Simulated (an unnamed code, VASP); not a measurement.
# Cross-check of TaC between VASP and the unnamed code

One calculation is typed for both programs; each brings its own data sets. How far apart do they land? The cell is taken from a series of runs on this material, whose earlier steps may have relaxed, scaled, displaced or heated it; both programs get it as it stands.

Method: plane waves, with VASP 6.6.1 beside it; LDA, in the unnamed code.

## (1) The starting structure

It takes space group Fm-3m (No. 225, cubic). Conventional cell: a = 4.446 Å, b = 4.446 Å, c = 4.446 Å, α = 90.00°, β = 90.00°, γ = 90.00°. Nearest to Ta lie 6 C at 2.22 Å. Nearest to C lie 6 Ta at 2.22 Å. Farther neighbours are not listed.

Structure file:

```xyz
2
Lattice="0.0000 2.2230 2.2230 2.2230 0.0000 2.2230 2.2230 2.2230 0.0000" Properties=species:S:1:pos:R:3 pbc="T T T"
Ta    0.0000    0.0000    0.0000
C     2.2230    2.2230    2.2230
```

## (2) VASP: elastic constants, LDA

Elastic constants are differences of stresses under small strains, so they test the stress and the mesh.

Lines of VASP's logs that name or quote its potential files are left out.

Contents of INCAR:

```
SYSTEM = TaC
PREC = Accurate
ENCUT = 600
EDIFF = 1E-08
NELM = 120
ISMEAR = 1
SIGMA = 0.25
LREAL = .FALSE.
ALGO = Normal
GGA = CA
NBANDS = 13
LASPH = .TRUE.
LORBIT = 11
LWAVE = .FALSE.
LCHARG = .FALSE.
ISIF = 3
IBRION = 6
NFREE = 2
POTIM = 0.015
NSW = 1
GGA_COMPAT = .FALSE.
KPAR = 2
```

Contents of POSCAR:

```
TaC
1.0
    0.0000000000      2.2230000000      2.2230000000
    2.2230000000      0.0000000000      2.2230000000
    2.2230000000      2.2230000000      0.0000000000
Ta C
1 1
Direct
    0.0000000000      0.0000000000      0.0000000000
    0.5000000000      0.5000000000      0.5000000000
```

Contents of KPOINTS:

```
Automatic mesh
0
Gamma
30 30 30
0 0 0
```

PAW data sets: Ta_pv and C (LDA family, release 64).

Started as:

```bash
> mpirun -np 2 vasp_std
```

Numbers of over 12 decimals in the logs are rounded to 6 here.

What it wrote:

```text
[banner, memory and clock lines left out]
running    2 mpi-ranks, on    1 nodes
 distrk:  each k-point on    1 cores,    2 groups
 distr:  one band on    1 cores,    1 groups

 POSCAR found type information on POSCAR TaC
 POSCAR found :  2 types and       2 ions
 LDA part: xc-table for (Slater(with rela. corr.)+CA(PZ))
 , standard interpolation
 POSCAR, INCAR and KPOINTS ok, starting setup
 FFT: planning ... GRIDC
 FFT: planning ... GRID_SOFT
 FFT: planning ... GRID
 WAVECAR not read
 entering main loop
       N       E                     dE             d eps       ncg     rms          rms(c)
DAV:   1     0.867102400197E+02    0.86710E+02   -0.86632E+03 19552   0.126E+03
DAV:   2    -0.246875590965E+02   -0.11140E+03   -0.10641E+03 23378   0.317E+02
DAV:   3    -0.277561443191E+02   -0.30686E+01   -0.30342E+01 24144   0.470E+01
DAV:   4    -0.277810378110E+02   -0.24893E-01   -0.24877E-01 21463   0.446E+00
DAV:   5    -0.277812069185E+02   -0.16911E-03   -0.16910E-03 24169   0.349E-01    0.246E+01
DAV:   6    -0.243739492036E+02    0.34073E+01   -0.94471E+00 22770   0.271E+01    0.901E+00
DAV:   7    -0.243225630793E+02    0.51386E-01   -0.46173E-01 22807   0.530E+00    0.587E+00
DAV:   8    -0.242898122690E+02    0.32751E-01   -0.11671E-01 23322   0.244E+00    0.104E+00
DAV:   9    -0.242844704080E+02    0.53419E-02   -0.14250E-02 22837   0.730E-01    0.115E-01
DAV:  10    -0.242844431890E+02    0.27219E-04   -0.76676E-04 23886   0.332E-01    0.506E-02
DAV:  11    -0.242843752330E+02    0.67956E-04   -0.11892E-04 23297   0.928E-02    0.860E-03
DAV:  12    -0.242843757844E+02   -0.55136E-06   -0.13448E-05 23047   0.308E-02    0.470E-03
DAV:  13    -0.242843757738E+02    0.10581E-07   -0.94645E-08 24090   0.297E-03    0.426E-03
DAV:  14    -0.242843756434E+02    0.13047E-06   -0.27566E-07 22992   0.336E-03    0.505E-04
DAV:  15    -0.242843756440E+02   -0.67666E-09   -0.12590E-08 16118   0.882E-04
   1 F= -.24284376E+02 E0= -.24284474E+02  d E =0.294849E-03
[... from here on, the cycles between the ionic steps are left out ...]
   2 F= -.24261302E+02 E0= -.24261369E+02  d E =0.202896E-03
   3 F= -.24284161E+02 E0= -.24284243E+02  d E =0.247294E-03
   9 F= -.24281544E+02 E0= -.24281623E+02  d E =0.238181E-03
  10 F= -.24281544E+02 E0= -.24281623E+02  d E =0.238181E-03
  11 F= -.24281544E+02 E0= -.24281623E+02  d E =0.238190E-03
  12 F= -.24281544E+02 E0= -.24281623E+02  d E =0.238181E-03
  13 F= -.24281544E+02 E0= -.24281623E+02  d E =0.238181E-03
  14 F= -.24282962E+02 E0= -.24283059E+02  d E =0.291351E-03
  15 F= -.24282962E+02 E0= -.24283059E+02  d E =0.291349E-03
  16 F= -.24282961E+02 E0= -.24283059E+02  d E =0.291352E-03
 Finite differences progress:
  Degree of freedom:   8/  8
  Displacement:        1/  2
  Total:              15/ 16
 bond charge predicted
       N       E                     dE             d eps       ncg     rms          rms(c)
DAV:   1    -0.242848856282E+02   -0.19242E-02   -0.14215E+00 52207   0.787E+00    0.227E-01
DAV:   2    -0.242834952344E+02    0.13904E-02   -0.78950E-03 62807   0.723E-01    0.115E-01
DAV:   3    -0.242829493616E+02    0.54587E-03   -0.14182E-03 58066   0.309E-01    0.220E-02
DAV:   4    -0.242829631262E+02   -0.13765E-04   -0.18999E-04 62212   0.103E-01    0.164E-02
DAV:   5    -0.242829615643E+02    0.15619E-05   -0.33075E-06 62287   0.186E-02    0.421E-03
DAV:   6    -0.242829614430E+02    0.12126E-06   -0.28658E-07 62596   0.560E-03    0.131E-03
DAV:   7    -0.242829614419E+02    0.10716E-08   -0.48891E-08 59247   0.181E-03
  17 F= -.24282961E+02 E0= -.24283059E+02  d E =0.291357E-03
 Finite differences progress:
  Degree of freedom:   8/  8
  Displacement:        2/  2
  Total:              16/ 16
```

OUTCAR, selected parts (step 2):

```text
ion  position               nearest neighbor table
   1  0.000  0.000  0.000-   2 2.22   2 2.22   2 2.22   2 2.22   2 2.22   2 2.22
   2  0.500  0.500  0.500-   1 2.22   1 2.22   1 2.22   1 2.22   1 2.22   1 2.22

  LATTYP: Found a face centered cubic cell.
 ALAT       =     4.4460000000

 Subroutine GETGRP returns: Found 48 space group operations
 (whereof 48 operations were pure point group operations)

The static configuration has the point symmetry O_h .

 Found    752 irreducible k-points:

   k-points           NKPTS =    752   k-points in BZ     NKDIM =    752   number of bands    NBANDS=     13

   dimension x,y,z NGX =    28 NGY =   28 NGZ =   28
   dimension x,y,z NGXF=    56 NGYF=   56 NGZF=   56

   ENCUT  =  600.0 eV  44.10 Ry    6.64 a.u.   6.28  6.28  6.28*2*pi/ulx,y,z

   NELECT =      15.0000    total number of electrons

 k-points in reciprocal lattice and weights: Automatic mesh
   0.00000000  0.00000000  0.00000000       0.000
   0.03333333  0.00000000  0.00000000       0.000
   0.06666667  0.00000000  0.00000000       0.000
   0.10000000  0.00000000  0.00000000       0.000
   0.13333333  0.00000000  0.00000000       0.000
   0.16666667  0.00000000  0.00000000       0.000
   0.20000000  0.00000000  0.00000000       0.000
   0.23333333  0.00000000  0.00000000       0.000
   0.26666667  0.00000000  0.00000000       0.000
[...]
-0.26666667  0.46666667  0.23333333       0.001
  -0.26666667  0.50000000  0.23333333       0.000

 average (electrostatic) potential at core
       1 -35.5444       2 -50.8509

 E-fermi :   8.3651

 k-point     1 :       0.0000    0.0000    0.0000
  band No.  band energies     occupation
    ...
      6       6.9731      2.00000
      7       6.9852      2.00000
      8       7.9099      2.02728
      9       7.9426      2.03794
     10       7.9426      2.03794
     11       8.9962     -0.00207
     12       9.0181     -0.00138
     13      15.1881      0.00000

 k-point     2 :       0.0333    0.0000    0.0000
  band No.  band energies     occupation
    ...
      6       6.9322      2.00000
      7       6.9475      2.00000
      8       7.7034      2.00117
      9       7.7203      2.00161
     10       8.0646      2.07075
     11       9.3223     -0.00000
     12       9.3371     -0.00000
     13      15.2485      0.00000

 k-point     3 :       0.0667    0.0000    0.0000
  band No.  band energies     occupation
    ...
      6       6.7032      2.00000
      7       6.7174      2.00000
      8       7.5006      2.00001
      9       7.5114      2.00002
     10       8.3055      1.39123
     11       9.9485     -0.00000
     12       9.9580     -0.00000
     13      15.4225      0.00000

  Total       -0.7907722     -0.8060502     -0.8060502     -0.0000000      0.0000000      0.0000000
  in kB      -57.6651684    -58.7792828    -58.7792828     -0.0000000      0.0000000      0.0000000
  external PRESSURE =     -58.4079113 kB  Pullay stress =       0.0000000 kB

  energy-cutoff  :      600.00
  volume of cell :       21.97
      direct lattice vectors                 reciprocal lattice vectors
     0.000000000  2.223000000  2.223000000    -0.224921278  0.224921278  0.224921278
     2.223000000  0.000000000  2.223000000     0.224921278 -0.224921278  0.224921278
     2.223000000  2.223000000  0.000000000     0.224921278  0.224921278 -0.224921278

 POSITION                                       TOTAL-FORCE (eV/Angst)
 -----------------------------------------------------------------------------------
      0.00000      0.00000      0.00000        -0.188468      0.000000      0.000000
      2.20800      2.22300      2.22300         0.188468      0.000000      0.000000
 -----------------------------------------------------------------------------------
    total drift:                               -0.000062      0.000000      0.000000

  FREE ENERGIE OF THE ION-ELECTRON SYSTEM (eV)
  ---------------------------------------------------
  free  energy   TOTEN  =       -24.2829614419 eV

  energy  without entropy=      -24.2832527986  energy(sigma->0) =      -24.28305856

  SYMMETRIZED ELASTIC MODULI (kBar)
 Direction    XX          YY          ZZ          XY          YZ          ZX
 --------------------------------------------------------------------------------
 XX        7608.2611   1289.7594   1289.7594      0.0000     -0.0000     -0.0000
 YY        1289.7594   7608.2611   1289.7594      0.0000     -0.0000      0.0000
 ZZ        1289.7594   1289.7594   7608.2611      0.0000     -0.0000      0.0000
 XY           0.0000      0.0000      0.0000   1837.5622      0.0000      0.0000
 YZ          -0.0000     -0.0000     -0.0000      0.0000   1837.5622     -0.0000
 ZX          -0.0000      0.0000      0.0000      0.0000     -0.0000   1837.5622
 --------------------------------------------------------------------------------

 Eigenvectors and eigenvalues of the dynamical matrix
 ----------------------------------------------------

   1 f  =   16.512263 THz   103.749606 2PiTHz  550.789797 cm-1    68.289201 meV
             X         Y         Z           dx          dy          dz
      0.000000  0.000000  0.000000     0.000000    0.000000   -0.249484
      2.223000  2.223000  2.223000     0.000000   -0.000000    0.968379

   2 f  =   16.512263 THz   103.749606 2PiTHz  550.789797 cm-1    68.289201 meV
             X         Y         Z           dx          dy          dz
      0.000000  0.000000  0.000000     0.249484   -0.000000   -0.000000
      2.223000  2.223000  2.223000    -0.968379   -0.000000   -0.000000

   3 f  =   16.512263 THz   103.749606 2PiTHz  550.789797 cm-1    68.289201 meV
             X         Y         Z           dx          dy          dz
      0.000000  0.000000  0.000000     0.000000   -0.249484   -0.000000
      2.223000  2.223000  2.223000     0.000000    0.968379    0.000000

   4 f/i=    0.000145 THz     0.000910 2PiTHz    0.004833 cm-1     0.000599 meV
             X         Y         Z           dx          dy          dz
      0.000000  0.000000  0.000000    -0.000254   -0.032670    0.967828
      2.223000  2.223000  2.223000    -0.000065   -0.008417    0.249342

   5 f/i=    0.000145 THz     0.000910 2PiTHz    0.004833 cm-1     0.000599 meV
             X         Y         Z           dx          dy          dz
      0.000000  0.000000  0.000000     0.148380    0.956398    0.032323
      2.223000  2.223000  2.223000     0.038227    0.246397    0.008327

   6 f/i=    0.000145 THz     0.000910 2PiTHz    0.004833 cm-1     0.000599 meV
             X         Y         Z           dx          dy          dz
      0.000000  0.000000  0.000000     0.956944   -0.148304   -0.004755
      2.223000  2.223000  2.223000     0.246538   -0.038208   -0.001225

 ELASTIC MODULI CONTR FROM IONIC RELAXATION (kBar)
 Direction    XX          YY          ZZ          XY          YZ          ZX
 --------------------------------------------------------------------------------
 XX           0.0000      0.0000      0.0000      0.0000      0.0000      0.0000
 YY           0.0000      0.0000      0.0000      0.0000      0.0000      0.0000
 ZZ           0.0000      0.0000      0.0000      0.0000      0.0000      0.0000
 XY           0.0000      0.0000      0.0000      0.0000      0.0000      0.0000
 YZ           0.0000      0.0000      0.0000      0.0000      0.0000      0.0000
 ZX           0.0000      0.0000      0.0000      0.0000      0.0000      0.0000
 --------------------------------------------------------------------------------

 TOTAL ELASTIC MODULI (kBar)
 Direction    XX          YY          ZZ          XY          YZ          ZX
 --------------------------------------------------------------------------------
 XX        7608.2611   1289.7594   1289.7594      0.0000     -0.0000     -0.0000
 YY        1289.7594   7608.2611   1289.7594      0.0000     -0.0000      0.0000
 ZZ        1289.7594   1289.7594   7608.2611      0.0000     -0.0000      0.0000
 XY           0.0000      0.0000      0.0000   1837.5622      0.0000      0.0000
 YZ          -0.0000     -0.0000     -0.0000      0.0000   1837.5622     -0.0000
 ZX          -0.0000      0.0000      0.0000      0.0000     -0.0000   1837.5622
 --------------------------------------------------------------------------------

 total charge
# of ion       s       p       d       tot
------------------------------------------
    1        0.303   6.276   2.427   9.006
    2        0.855   1.589   0.000   2.444
--------------------------------------------------
tot          1.158   7.865   2.427  11.450

[... 3 further parts left out ...]
```

CONTCAR:

```
TaC
   1.00000000000000
     0.0000000000000000    2.2229999999999999    2.2229999999999999
     2.2229999999999999    0.0000000000000000    2.2229999999999999
     2.2229999999999999    2.2229999999999999    0.0000000000000000
  Ta              C
     1     1
Direct
     0.0000000000000000    0.0000000000000000    0.0000000000000000
     0.5033738191632928    0.4966261808367071    0.4966261808367072
```

Levels, forces or a CONTCAR printed for this step are those of its last displaced cell, not of the structure at rest.

[end of part 1 of 2]

[Lines on the potential files, build, host, timing and source positions are cut from VASP's logs without a mark.]

[Logs are printed without paths, hosts, clocks, repeated set-up lines and the standing remarks that a program may print on its own settings, such as how far it seeks lower states.]

[Hosts, paths, dates, database ids (printed as entryN), source tags and the programs' standing remarks are cut or masked in the printed files.]

[VASP runs that did not converge can be left out without a line of their own.]
